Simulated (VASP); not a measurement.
# Rb2LiSbBr6 (Fm-3m) in VASP: single point with PBEsol

Aim: the single point of Rb2LiSbBr6 with PBEsol.

Everything below comes from runs of VASP 6.6.1. Logs are shortened: lines on timing, memory, paths and dates and some standing lists are left out, and cuts for length are marked.

## 1. The cell of the first run

Symmetry: Fm-3m, No. 225, cubic system. Conventional cell: a = 11.140 Å, b = 11.140 Å, c = 11.140 Å, α = 90.00°, β = 90.00°, γ = 90.00°. Rb (site symmetry -43m) has 12 Br at 3.94 Å and 4 Li at 4.82 Å and 4 Sb at 4.82 Å within 5.2 Å. Within 3.6 Å of Li (site symmetry m-3m) lie 6 Br at 2.76 Å. Sb (site symmetry m-3m) has 6 Br at 2.81 Å within 3.7 Å. Br (site symmetry 4mm) has 1 Li at 2.76 Å and 1 Sb at 2.81 Å within 3.6 Å.

## 2. Single point, PBEsol

File INCAR:

```
SYSTEM = Rb2LiSbBr6
ALGO = Normal
EDIFF = 1E-6
ENCUT = 520
GGA = PS
ISIF = 2
ISMEAR = 0
LASPH = .TRUE.
LCHARG = .FALSE.
LREAL = .FALSE.
LWAVE = .FALSE.
NBANDS = 45
NELM = 100
PREC = Accurate
SIGMA = 0.01
```

File KPOINTS:

```
k-points
0
G
  3 3 3
  0 0 0
```

File POSCAR:

```
Rb2LiSbBr6
1.0
    0.0000000000      5.5698750000      5.5698750000
    5.5698750000      0.0000000000      5.5698750000
    5.5698750000      5.5698750000      0.0000000000
Rb Li Sb Br
2 1 1 6
Direct
    0.7500000000      0.7500000000      0.7500000000
    0.2500000000      0.2500000000      0.2500000000
    0.5000000000      0.5000000000      0.5000000000
    0.0000000000      0.0000000000      0.0000000000
    0.7474350000      0.2525650000      0.2525650000
    0.2525650000      0.2525650000      0.7474350000
    0.2525650000      0.7474350000      0.7474350000
    0.2525650000      0.7474350000      0.2525650000
    0.7474350000      0.2525650000      0.7474350000
    0.7474350000      0.7474350000      0.2525650000
```

Potentials or basis: VASP PAW PBE potentials, release 64 (Rb_sv, Li_sv, Sb, Br).

Run with:

```sh
> cat potpaw_PBE.64/Rb_sv/POTCAR potpaw_PBE.64/Li_sv/POTCAR potpaw_PBE.64/Sb/POTCAR potpaw_PBE.64/Br/POTCAR > POTCAR
> mpirun -np 1 vasp_std > vasp.out
```

OUTCAR:

```text
SYSTEM = Rb2LiSbBr6
   EDIFF = 1E-6
   ENCUT = 520
   GGA = PS
   ISIF = 2
   ISMEAR = 0
   LASPH = .TRUE.
   LREAL = .FALSE.
   NELM = 100
   PREC = Accurate

 ion  position               nearest neighbor table
   1  0.750  0.750  0.750-   6 3.94   7 3.94   8 3.94   5 3.94   6 3.94   9 3.94   5 3.94   8 3.94
                            10 3.94   7 3.94   9 3.94  10 3.94   2 5.57   2 5.57   2 5.57   2 5.57
   2  0.250  0.250  0.250-   5 3.94   6 3.94   8 3.94   6 3.94   7 3.94   9 3.94   7 3.94   8 3.94
                            10 3.94   5 3.94   9 3.94  10 3.94   1 5.57   1 5.57   1 5.57   1 5.57
   3  0.500  0.500  0.500-
   4  0.000  0.000  0.000-   5 2.81   6 2.81   7 2.81   8 2.81   9 2.81  10 2.81
   5  0.747  0.253  0.253-   4 2.81   2 3.94   2 3.94   1 3.94   1 3.94
   6  0.253  0.253  0.747-   4 2.81   2 3.94   2 3.94   1 3.94   1 3.94
   7  0.253  0.747  0.747-   4 2.81   2 3.94   1 3.94   2 3.94   1 3.94
   8  0.253  0.747  0.253-   4 2.81   2 3.94   2 3.94   1 3.94   1 3.94
   9  0.747  0.253  0.747-   4 2.81   2 3.94   1 3.94   2 3.94   1 3.94
  10  0.747  0.747  0.253-   4 2.81   2 3.94   1 3.94   2 3.94   1 3.94

  LATTYP: Found a face centered cubic cell.
 ALAT       =    11.1397500000

  Lattice vectors:

 A1 = (   0.0000000000,   5.5698750000,   5.5698750000)
 A2 = (   5.5698750000,   0.0000000000,   5.5698750000)
 A3 = (   5.5698750000,   5.5698750000,   0.0000000000)

Analysis of symmetry for initial positions (statically):
=====================================================================
 Subroutine PRICEL returns:
 Original cell was already a primitive cell.

 Routine SETGRP: Setting up the symmetry group for a
 face centered cubic supercell.

 Subroutine GETGRP returns: Found 48 space group operations
 (whereof 48 operations were pure point group operations)
 out of a pool of 48 trial point group operations.

The static configuration has the point symmetry O_h .

Analysis of symmetry for dynamics (positions and initial velocities):
=====================================================================
 Subroutine PRICEL returns:
 Original cell was already a primitive cell.

 Routine SETGRP: Setting up the symmetry group for a
 face centered cubic supercell.

 Subroutine GETGRP returns: Found 48 space group operations
 (whereof 48 operations were pure point group operations)
 out of a pool of 48 trial point group operations.

The dynamic configuration has the point symmetry O_h .

 Subroutine INISYM returns: Found 48 space group operations
 (whereof 48 operations are pure point group operations),
 and found     1 'primitive' translations

----------------------------------------------------------------------------------------

                                     Primitive cell

  volume of cell :     345.5941

  direct lattice vectors                    reciprocal lattice vectors
     0.000000000  5.569875000  5.569875000    -0.089768621  0.089768621  0.089768621
     5.569875000  0.000000000  5.569875000     0.089768621 -0.089768621  0.089768621
     5.569875000  5.569875000  0.000000000     0.089768621  0.089768621 -0.089768621

  length of vectors
     7.876992766  7.876992766  7.876992766     0.155483813  0.155483813  0.155483813

  position of ions in fractional coordinates (direct lattice)
     0.750000000  0.750000000  0.750000000
     0.250000000  0.250000000  0.250000000
     0.500000000  0.500000000  0.500000000
     0.000000000  0.000000000  0.000000000
     0.747435000  0.252565000  0.252565000
     0.252565000  0.252565000  0.747435000
     0.252565000  0.747435000  0.747435000
     0.252565000  0.747435000  0.252565000
     0.747435000  0.252565000  0.747435000
     0.747435000  0.747435000  0.252565000

  ion indices of the primitive-cell ions
   primitive index   ion index
                 1           1
                 2           2
                 3           3
                 4           4
                 5           5
                 6           6
                 7           7
                 8           8
                 9           9
                10          10

----------------------------------------------------------------------------------------

 KPOINTS: k-points

Automatic generation of k-mesh.
 Grid dimensions read from file:
 generate k-points for:    3    3    3

 Generating k-lattice:

  Cartesian coordinates                     Fractional coordinates (reciprocal lattice)
    -0.029922874  0.029922874  0.029922874     0.333333333  0.000000000  0.000000000
     0.029922874 -0.029922874  0.029922874     0.000000000  0.333333333  0.000000000
     0.029922874  0.029922874 -0.029922874     0.000000000  0.000000000  0.333333333

  Length of vectors
     0.051827938  0.051827938  0.051827938

  Shift w.r.t. Gamma in fractional coordinates (k-lattice)
     0.000000000  0.000000000  0.000000000

 Subroutine IBZKPT returns following result:
 ===========================================

 Found      4 irreducible k-points:

 Following reciprocal coordinates:
            Coordinates               Weight
  0.000000  0.000000  0.000000      1.000000
  0.333333  0.000000  0.000000      8.000000
  0.333333  0.333333  0.000000      6.000000
 -0.333333  0.333333  0.000000     12.000000
   k-points           NKPTS =      4   k-points in BZ     NKDIM =      4   number of bands    NBANDS=     45
   number of dos      NEDOS =    301   number of ions     NIONS =     10
   total plane-waves  NPLWV = 216000
   dimension x,y,z NGX =    60 NGY =   60 NGZ =   60
   dimension x,y,z NGXF=   120 NGYF=  120 NGZF=  120
   ions per type =               2   1   1   6
   NGX,Y,Z   is equivalent  to a cutoff of  12.66, 12.66, 12.66 a.u.
   NGXF,Y,Z  is equivalent  to a cutoff of  25.33, 25.33, 25.33 a.u.
 SYSTEM =  Rb2LiSbBr6
   PREC   = accura    normal or accurate (medium, high low for compatibility)
   ISTART =      0    job   : 0-new  1-cont  2-samecut
   ICHARG =      2    charge: 1-file 2-atom 10-const
   ISPIN  =      1    spin polarized calculation?
   LNONCOLLINEAR =      F non collinear calculations
   LSORBIT =      F    spin-orbit coupling
   LASPH  =      T    aspherical Exc in radial PAW
   ENCUT  =  520.0 eV  38.22 Ry    6.18 a.u.  14.65 14.65 14.65*2*pi/ulx,y,z
   NELM   =    100;   NELMIN=  2; NELMDL= -5     # of ELM steps
   EDIFF  = 0.1E-05   stopping-criterion for ELM
   LREAL  =      F    real-space projection
   EDIFFG = 0.1E-04   stopping-criterion for IOM
   NSW    =      0    number of steps for IOM
   IBRION =     -1    ionic relax: 0-MD 1-quasi-New 2-CG
   NFREE  =      0    steps in history (QN), initial steepest desc. (CG)
   ISIF   =      2    stress and relaxation
   ISYM   =      2    0-nonsym 1-usesym 2-fastsym
   POTIM  = 0.5000    time-step for ionic-motion
   TEBEG  =    0.0;   TEEND  =   0.0 temperature during run
   PSTRESS=    0.0 pullay stress
   NELECT =      68.0000    total number of electrons
   NUPDOWN=      -1.0000    fix difference up-down
   EMIN   =  10.00;   EMAX   =-10.00  energy-range for DOS
   EFERMI =   0.00;   METHOD = LEGACY
   ISMEAR =     0;   SIGMA  =   0.01  broadening in eV -4-tet -1-fermi 0-gaus
   EFERMI_NEDOS =   21; number of points for ismear=-14 and -15
   IALGO  =     38    algorithm
   IMIX   =      4    mixing-type and parameters
     AMIX     =   0.40;   BMIX     =  1.00
     AMIX_MAG =   1.60;   BMIX_MAG =  1.00
  volume/ion in A,a.u.               =      34.56       233.22
  Fermi-wavevector in a.u.,A,eV,Ry     =   0.952187  1.799373 12.335865  0.906661
  Thomas-Fermi vector in A             =   2.080727
   LORBIT       =      0    0 simple, 1 ext, 2 COOP (PROOUT), +10 PAW based schemes
   GGA     = PS    functional components
   LHFCALC =     F    Hartree Fock is set to
   AEXX    =    0.0000 exact exchange contribution
   IVDW    =     0    specifies the selected vdW correction
   LEPSILON=     F    determine dielectric tensor
   LRPA    =     F    only Hartree local field effects (RPA)
 non-spin polarized calculation
 Gauss-broadening in eV      SIGMA  =   0.01
  energy-cutoff  :      520.00
  volume of cell :      345.59
 maximum number of plane-waves:      9377
 NGX is ok and might be reduce to    60
   NGX = 29   NGY = 29   NGZ = 29

 number of electron      68.0000012 magnetization

 Free energy of the ion-electron system (eV)
  ---------------------------------------------------
  ext. energy  EPLUGINS =         0.00000000
  ---------------------------------------------------
  free energy    TOTEN  =       -32.20948670 eV

  energy without entropy =      -32.20948670  energy(sigma->0) =      -32.20948670

 E-fermi :  -0.0420     XC(G=0):  -7.8321

 val. band max:       -0.1201069623   @ k =  -0.3333   0.3333   0.0000
 cond. band min:       2.3480968673   @ k =   0.3333   0.0000   0.0000
 fundamental gap:      2.4682038296
 Fermi energy:        -0.0420359765

 k-point     1 :       0.0000    0.0000    0.0000
  band No.  band energies     occupation
      1     -44.6848      2.00000
      2     -25.6163      2.00000
      3     -25.6153      2.00000
      4     -14.0682      2.00000
      5     -13.5437      2.00000
      6     -13.5437      2.00000
[... 37 lines left out ...]
     44       6.0730      0.00000
     45       6.7164      0.00000

 k-point     2 :       0.3333    0.0000    0.0000
  band No.  band energies     occupation
      1     -44.6848      2.00000
      2     -25.6160      2.00000
      3     -25.6155      2.00000
      4     -13.9904      2.00000
      5     -13.6511      2.00000
      6     -13.4999      2.00000
[... 37 lines left out ...]
     44       6.6500      0.00000
     45       6.8107      0.00000

 k-point     3 :       0.3333    0.3333    0.0000
  band No.  band energies     occupation
      1     -44.6848      2.00000
      2     -25.6160      2.00000
      3     -25.6155      2.00000
      4     -13.9681      2.00000
      5     -13.5606      2.00000
      6     -13.5509      2.00000
[... 37 lines left out ...]
     44       6.9179      0.00000
     45       6.9180      0.00000

 k-point     4 :      -0.3333    0.3333    0.0000
  band No.  band energies     occupation
      1     -44.6848      2.00000
      2     -25.6158      2.00000
      3     -25.6158      2.00000
      4     -13.9230      2.00000
      5     -13.6593      2.00000
      6     -13.5525      2.00000
[... 37 lines left out ...]
     44       7.1226      0.00000
     45       7.2103      0.00000

------------------------ aborting loop because EDIFF is reached ----------------------------------------

  FORCE on cell =-STRESS in cart. coord.  units (eV):
  Direction    XX          YY          ZZ          XY          YZ          ZX
  --------------------------------------------------------------------------------------
  -------------------------------------------------------------------------------------
  Total       -2.8045433     -2.8045433     -2.8045433     -0.0000000     -0.0000000     -0.0000000
  in kB      -13.0018873    -13.0018873    -13.0018873     -0.0000000     -0.0000000     -0.0000000
  external PRESSURE =     -13.0018873 kB  Pullay stress =       0.0000000 kB

 VOLUME and BASIS-vectors are now :
 -----------------------------------------------------------------------------
  energy-cutoff  :      520.00
  volume of cell :      345.59
      direct lattice vectors                 reciprocal lattice vectors
     0.000000000  5.569875000  5.569875000    -0.089768621  0.089768621  0.089768621
     5.569875000  0.000000000  5.569875000     0.089768621 -0.089768621  0.089768621
     5.569875000  5.569875000  0.000000000     0.089768621  0.089768621 -0.089768621

 POSITION                                       TOTAL-FORCE (eV/Angst)
 -----------------------------------------------------------------------------------
      8.35481      8.35481      8.35481         0.000000     -0.000000     -0.000000
      2.78494      2.78494      2.78494         0.000000      0.000000     -0.000000
      5.56987      5.56987      5.56987         0.000000     -0.000000     -0.000000
      0.00000      0.00000      0.00000         0.000000     -0.000000     -0.000000
      2.81351      5.56987      5.56987        -0.113667      0.000000     -0.000000
      5.56987      5.56987      2.81351         0.000000      0.000000     -0.113667
      8.32624      5.56987      5.56987         0.113667      0.000000     -0.000000
      5.56987      2.81351      5.56987         0.000000     -0.113667     -0.000000
      5.56987      8.32624      5.56987         0.000000      0.113667     -0.000000
      5.56987      5.56987      8.32624         0.000000      0.000000      0.113667
 -----------------------------------------------------------------------------------
    total drift:                               -0.000000     -0.000000     -0.000000

  FREE ENERGIE OF THE ION-ELECTRON SYSTEM (eV)
  ---------------------------------------------------
  free  energy   TOTEN  =       -32.2094866992 eV

  energy  without entropy=      -32.2094866992  energy(sigma->0) =      -32.20948670
```

Run time: 3.4 min. Hardware: 1 thread of AMD EPYC 7R13 (Zen 3), shared host; peak memory 0.5 GiB.

Results:

```yaml
Free_energy: -32.2095 eV
Largest_force: 0.114 eV/Å
Band_gap_on_the_k_mesh: 2.47 eV (least direct gap 2.90 eV)
```

Forces in eV/Å, atoms in the order of the input:
```
Rb   0.000  0.000  0.000
Rb   0.000  0.000  0.000
Li   0.000  0.000  0.000
Sb   0.000  0.000  0.000
Br  -0.114  0.000  0.000
Br   0.000  0.000 -0.114
Br   0.114  0.000  0.000
Br   0.000 -0.114  0.000
Br   0.000  0.114  0.000
Br   0.000  0.000  0.114
```

Levels at points of the mesh, in eV from the valence-band top:
```tsv
k point	band 32	band 33	band 34	band 35	band 36	band 37
(0.00, 0.00, 0.00)	-0.39	-0.39	-0.39	2.70	2.70	2.70
```

Caveat: the cutoff is under 1.25 times the usual one of these potentials, so pressure, stress and relaxed cells hold a basis-set (Pulay) error; the PAW data sets were made with another functional, which shifts forces and pressure a little; spin-orbit coupling is left out, which moves the levels of the heavy elements; an odd mesh through Γ misses points on the zone boundary, where band edges can lie.
